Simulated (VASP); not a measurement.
# LaSi3Ru (I4mm) in VASP: single point with PBEsol

Aim: the single point of LaSi3Ru with PBEsol.

Everything below comes from runs of VASP 6.6.1. Logs are shortened: lines on timing, memory, paths and dates and some standing lists are left out, and cuts for length are marked.

**1. The cell of the first run**

The structure is tetragonal, space group I4mm (No. 107). Conventional cell: a = 4.227 Å, b = 4.227 Å, c = 9.912 Å, α = 90.00°, β = 90.00°, γ = 90.00°. Within 4.3 Å of La (site symmetry 4mm) lie 13 Si at 3.10 to 4.15 Å and 5 Ru at 3.36 to 3.41 Å and 4 La at 4.23 Å. Si (site symmetry 4mm) has 1 Ru at 2.35 Å and 4 Si at 2.62 Å and 4 La at 3.10 Å within 3.1 Å. Si (site symmetry 2mm) has 2 Ru at 2.36 Å and 6 Si at 2.62 to 2.99 Å and 2 La at 3.17 Å within 3.2 Å. Ru (site symmetry 4mm) has 5 Si at 2.35 to 2.36 Å within 3.1 Å.

**2. Single point, PBEsol**

INCAR

```
SYSTEM = LaSi3Ru
ALGO = Normal
EDIFF = 1E-6
ENCUT = 520
GGA = PS
ISIF = 2
ISMEAR = 0
LASPH = .True.
LCHARG = .False.
LREAL = .False.
LWAVE = .False.
NBANDS = 26
NELM = 100
PREC = Accurate
SIGMA = 0.1
```

KPOINTS

```
k-points
0
Gamma
  12 12 12
  0 0 0
```

POSCAR

```
LaSi3Ru
1.0
   -2.1134506212      2.1134506212      4.9559664817
    2.1134506212     -2.1134506212      4.9559664817
    2.1134506212      2.1134506212     -4.9559664817
La Si Ru
1 3 1
Direct
    0.9991293302      0.9991293302      0.0000000000
    0.4179274871      0.4179274871      0.0000000000
    0.2609615771      0.7609615771      0.5000000000
    0.7609615771      0.2609615771      0.5000000000
    0.6550210185      0.6550210185      0.0000000000
```

Potentials or basis: VASP PAW PBE potentials, release 64 (La, Si, Ru_pv).

Run with:

```bash
> cat potpaw_PBE.64/La/POTCAR potpaw_PBE.64/Si/POTCAR potpaw_PBE.64/Ru_pv/POTCAR > POTCAR
> mpirun -np 1 vasp_std > vasp.out
```

OUTCAR:

```text
SYSTEM = LaSi3Ru
   EDIFF = 1E-6
   ENCUT = 520
   GGA = PS
   ISIF = 2
   ISMEAR = 0
   LASPH = .True.
   LREAL = .False.
   NELM = 100
   PREC = Accurate

 ion  position               nearest neighbor table
   1  0.999  0.999  0.000-   2 3.10   2 3.10   2 3.10   2 3.10   4 3.17   4 3.17   3 3.17   3 3.17
                             4 3.35   3 3.35   4 3.35   3 3.35   5 3.36   5 3.36   5 3.36   5 3.36
   2  0.418  0.418  0.000-   5 2.35   4 2.62   3 2.62   3 2.62   4 2.62   1 3.10   1 3.10   1 3.10
                             1 3.10
   3  0.261  0.761  0.500-   5 2.36   5 2.36   2 2.62   2 2.62   4 2.99   4 2.99   4 2.99   4 2.99
                             1 3.17   1 3.17   1 3.35   1 3.35
   4  0.761  0.261  0.500-   5 2.36   5 2.36   2 2.62   2 2.62   3 2.99   3 2.99   3 2.99   3 2.99
                             1 3.17   1 3.17   1 3.35   1 3.35
   5  0.655  0.655  0.000-   2 2.35   4 2.36   3 2.36   3 2.36   4 2.36   1 3.36   1 3.36   1 3.36
                             1 3.36   1 3.41

  LATTYP: Found a body centered tetragonal cell.
 ALAT       =     4.2269012424
 C/A-ratio  =     2.3449644065

  Lattice vectors:

 A1 = (  -2.1134506212,   2.1134506212,   4.9559664817)
 A2 = (   2.1134506212,  -2.1134506212,   4.9559664817)
 A3 = (   2.1134506212,   2.1134506212,  -4.9559664817)

Analysis of symmetry for initial positions (statically):
=====================================================================
 Subroutine PRICEL returns:
 Original cell was already a primitive cell.

 Routine SETGRP: Setting up the symmetry group for a
 body centered tetragonal supercell.

 Subroutine GETGRP returns: Found  8 space group operations
 (whereof  8 operations were pure point group operations)
 out of a pool of 16 trial point group operations.

The static configuration has the point symmetry C_4v.

Analysis of symmetry for dynamics (positions and initial velocities):
=====================================================================
 Subroutine PRICEL returns:
 Original cell was already a primitive cell.

 Routine SETGRP: Setting up the symmetry group for a
 body centered tetragonal supercell.

 Subroutine GETGRP returns: Found  8 space group operations
 (whereof  8 operations were pure point group operations)
 out of a pool of 16 trial point group operations.

The dynamic configuration has the point symmetry C_4v.

 Subroutine INISYM returns: Found  8 space group operations
 (whereof  8 operations are pure point group operations),
 and found     1 'primitive' translations

----------------------------------------------------------------------------------------

                                     Primitive cell

  volume of cell :      88.5467

  direct lattice vectors                    reciprocal lattice vectors
    -2.113450621  2.113450621  4.955966482     0.000000000  0.236579930  0.100888495
     2.113450621 -2.113450621  4.955966482     0.236579930  0.000000000  0.100888495
     2.113450621  2.113450621 -4.955966482     0.236579930  0.236579930  0.000000000

  length of vectors
     5.787482253  5.787482253  5.787482253     0.257193607  0.257193607  0.334574546

  position of ions in fractional coordinates (direct lattice)
     0.999129330  0.999129330  0.000000000
     0.417927487  0.417927487  0.000000000
     0.260961577  0.760961577  0.500000000
     0.760961577  0.260961577  0.500000000
     0.655021019  0.655021019  0.000000000

  ion indices of the primitive-cell ions
   primitive index   ion index
                 1           1
                 2           2
                 3           3
                 4           4
                 5           5

----------------------------------------------------------------------------------------

 KPOINTS: k-points

Automatic generation of k-mesh.
 Grid dimensions read from file:
 generate k-points for:   12   12   12

 Generating k-lattice:

  Cartesian coordinates                     Fractional coordinates (reciprocal lattice)
     0.000000000  0.019714994  0.008407375     0.083333333 -0.000000000  0.000000000
     0.019714994  0.000000000  0.008407375    -0.000000000  0.083333333  0.000000000
     0.019714994  0.019714994  0.000000000     0.000000000  0.000000000  0.083333333

  Length of vectors
     0.021432801  0.021432801  0.027881212

  Shift w.r.t. Gamma in fractional coordinates (k-lattice)
     0.000000000  0.000000000  0.000000000

 Subroutine IBZKPT returns following result:
 ===========================================

 Found    163 irreducible k-points:

 Following reciprocal coordinates:
            Coordinates               Weight
  0.000000  0.000000  0.000000      1.000000
  0.083333 -0.000000  0.000000      8.000000
  0.166667 -0.000000  0.000000      8.000000
  0.250000 -0.000000  0.000000      8.000000
  0.333333 -0.000000  0.000000      8.000000
  0.416667  0.000000  0.000000      8.000000
[... 16 lines left out ...]
  0.500000  0.166667  0.000000     16.000000
 -0.416667  0.166667  0.000000     16.000000
 [... further k-points ...]
   k-points           NKPTS =    163   k-points in BZ     NKDIM =    163   number of bands    NBANDS=     26
   number of dos      NEDOS =    301   number of ions     NIONS =      5
   total plane-waves  NPLWV = 110592
   dimension x,y,z NGX =    48 NGY =   48 NGZ =   48
   dimension x,y,z NGXF=    96 NGYF=   96 NGZF=   96
   ions per type =               1   3   1
   NGX,Y,Z   is equivalent  to a cutoff of  13.79, 13.79, 13.79 a.u.
   NGXF,Y,Z  is equivalent  to a cutoff of  27.58, 27.58, 27.58 a.u.
 SYSTEM =  LaSi3Ru
   PREC   = accura    normal or accurate (medium, high low for compatibility)
   ISTART =      0    job   : 0-new  1-cont  2-samecut
   ICHARG =      2    charge: 1-file 2-atom 10-const
   ISPIN  =      1    spin polarized calculation?
   LNONCOLLINEAR =      F non collinear calculations
   LSORBIT =      F    spin-orbit coupling
   LASPH  =      T    aspherical Exc in radial PAW
   ENCUT  =  520.0 eV  38.22 Ry    6.18 a.u.  10.76 10.76 10.76*2*pi/ulx,y,z
   NELM   =    100;   NELMIN=  2; NELMDL= -5     # of ELM steps
   EDIFF  = 0.1E-05   stopping-criterion for ELM
   LREAL  =      F    real-space projection
   EDIFFG = 0.1E-04   stopping-criterion for IOM
   NSW    =      0    number of steps for IOM
   IBRION =     -1    ionic relax: 0-MD 1-quasi-New 2-CG
   NFREE  =      0    steps in history (QN), initial steepest desc. (CG)
   ISIF   =      2    stress and relaxation
   ISYM   =      2    0-nonsym 1-usesym 2-fastsym
   POTIM  = 0.5000    time-step for ionic-motion
   TEBEG  =    0.0;   TEEND  =   0.0 temperature during run
   PSTRESS=    0.0 pullay stress
   NELECT =      37.0000    total number of electrons
   NUPDOWN=      -1.0000    fix difference up-down
   EMIN   =  10.00;   EMAX   =-10.00  energy-range for DOS
   EFERMI =   0.00;   METHOD = LEGACY
   ISMEAR =     0;   SIGMA  =   0.10  broadening in eV -4-tet -1-fermi 0-gaus
   EFERMI_NEDOS =   21; number of points for ismear=-14 and -15
   IALGO  =     38    algorithm
   IMIX   =      4    mixing-type and parameters
     AMIX     =   0.40;   BMIX     =  1.00
     AMIX_MAG =   1.60;   BMIX_MAG =  1.00
  volume/ion in A,a.u.               =      17.71       119.51
  Fermi-wavevector in a.u.,A,eV,Ry     =   1.223915  2.312864 20.381087  1.497968
  Thomas-Fermi vector in A             =   2.359008
   LORBIT       =      0    0 simple, 1 ext, 2 COOP (PROOUT), +10 PAW based schemes
   GGA     = PS    functional components
   LHFCALC =     F    Hartree Fock is set to
   AEXX    =    0.0000 exact exchange contribution
   IVDW    =     0    specifies the selected vdW correction
   LEPSILON=     F    determine dielectric tensor
   LRPA    =     F    only Hartree local field effects (RPA)
 non-spin polarized calculation
 Gauss-broadening in eV      SIGMA  =   0.10
  energy-cutoff  :      520.00
  volume of cell :       88.55
 maximum number of plane-waves:      2408
 NGX is ok and might be reduce to    48
   NGX = 21   NGY = 21   NGZ = 21

 number of electron      37.0000001 magnetization

 Free energy of the ion-electron system (eV)
  ---------------------------------------------------
  ext. energy  EPLUGINS =         0.00000000
  ---------------------------------------------------
  free energy    TOTEN  =       -36.62768735 eV

  energy without entropy =      -36.62013358  energy(sigma->0) =      -36.62391046

 E-fermi :   9.6558     XC(G=0): -11.3545

 val. band max:        9.6374240730   @ k =   0.5000   0.5000   0.2500
 cond. band min:       9.6612057041   @ k =   0.5000  -0.0000   0.0000
 fundamental gap:      0.0237816312
 Fermi energy:         9.6558414089

 k-point     1 :       0.0000    0.0000    0.0000
  band No.  band energies     occupation
      1     -32.4401      2.00000
      2     -32.4401      2.00000
      3     -32.4377      2.00000
      4     -22.2589      2.00000
      5      -6.2704      2.00000
      6      -5.9979      2.00000
[... 18 lines left out ...]
     25      12.3863      0.00000
     26      12.6847      0.00000

 k-point     2 :       0.0833   -0.0000    0.0000
  band No.  band energies     occupation
      1     -32.4404      2.00000
      2     -32.4401      2.00000
      3     -32.4376      2.00000
      4     -22.2575      2.00000
      5      -6.2706      2.00000
      6      -6.0325      2.00000
[... 18 lines left out ...]
     25      12.3881      0.00000
     26      12.6953      0.00000

 k-point     3 :       0.1667   -0.0000    0.0000
  band No.  band energies     occupation
      1     -32.4414      2.00000
      2     -32.4400      2.00000
      3     -32.4375      2.00000
      4     -22.2534      2.00000
      5      -6.2728      2.00000
      6      -6.1210      2.00000
[... 572 lines left out ...]
 k-point    23 :       0.5000    0.1667    0.0000
  band No.  band energies     occupation
      1     -32.4450      2.00000
      2     -32.4411      2.00000
      3     -32.4370      2.00000
      4     -22.2323      2.00000
      5      -6.4423      2.00000
      6      -6.2259      2.00000
[... 18 lines left out ...]
     25      12.6118      0.00000
     26      12.6800      0.00000

 k-point    24 :      -0.4167    0.1667    0.0000
  band No.  band energies     occupation
      1     -32.4446      2.00000
      2     -32.4411      2.00000
      3     -32.4370      2.00000
      4     -22.2339      2.00000
      5      -6.4163      2.00000
      6      -6.2196      2.00000
[... 18 lines left out ...]
     25      12.6081      0.00000
     26      12.6881      0.00000

 [... further k-points ...]

------------------------ aborting loop because EDIFF is reached ----------------------------------------

  FORCE on cell =-STRESS in cart. coord.  units (eV):
  Direction    XX          YY          ZZ          XY          YZ          ZX
  --------------------------------------------------------------------------------------
  -------------------------------------------------------------------------------------
  Total        0.0396791      0.0396791      0.0367476      0.0000000      0.0000000      0.0000000
  in kB        0.7179599      0.7179599      0.6649160      0.0000000      0.0000000      0.0000000
  external PRESSURE =       0.7002786 kB  Pullay stress =       0.0000000 kB

 VOLUME and BASIS-vectors are now :
 -----------------------------------------------------------------------------
  energy-cutoff  :      520.00
  volume of cell :       88.55
      direct lattice vectors                 reciprocal lattice vectors
    -2.113450621  2.113450621  4.955966482     0.000000000  0.236579930  0.100888495
     2.113450621 -2.113450621  4.955966482     0.236579930  0.000000000  0.100888495
     2.113450621  2.113450621 -4.955966482     0.236579930  0.236579930  0.000000000

 POSITION                                       TOTAL-FORCE (eV/Angst)
 -----------------------------------------------------------------------------------
      0.00000      0.00000      9.90330         0.000000      0.000000      0.000540
      0.00000      0.00000      4.14247         0.000000      0.000000     -0.002907
      2.11345      0.00000      2.58663        -0.000000      0.000000      0.006862
      0.00000      2.11345      2.58663         0.000000     -0.000000      0.006862
      0.00000      0.00000      6.49252        -0.000000     -0.000000     -0.011357
 -----------------------------------------------------------------------------------
    total drift:                               -0.000000     -0.000000      0.000501

  FREE ENERGIE OF THE ION-ELECTRON SYSTEM (eV)
  ---------------------------------------------------
  free  energy   TOTEN  =       -36.6276873457 eV

  energy  without entropy=      -36.6201335806  energy(sigma->0) =      -36.62391046
```

It took 25 min on 1 thread of AMD EPYC 7R13, shared host; peak memory 0.63 GiB.

What came out:

| Quantity | Value |
| --- | --- |
| Free energy | -36.6277 eV |
| Pressure | 0.1 GPa |
| Largest force | 0.011 eV/Å |
| Band gap on the k mesh | zero (an odd number of electrons rules out a gap without spin polarisation) |

Forces in eV/Å, atoms in the order of the input:
```
La   0.000  0.000  0.001
Si   0.000  0.000 -0.003
Si   0.000  0.000  0.007
Si   0.000  0.000  0.007
Ru   0.000  0.000 -0.011
```

Caveat: the PAW data sets were made with another functional, which shifts forces and pressure a little; spin-orbit coupling is left out, which moves the levels of the heavy elements; an odd number of electrons without spin polarisation forces a metal; a magnetic or distorted state may lie lower.

The gap in the log of VASP goes by the Fermi energy; the results here count the filled bands.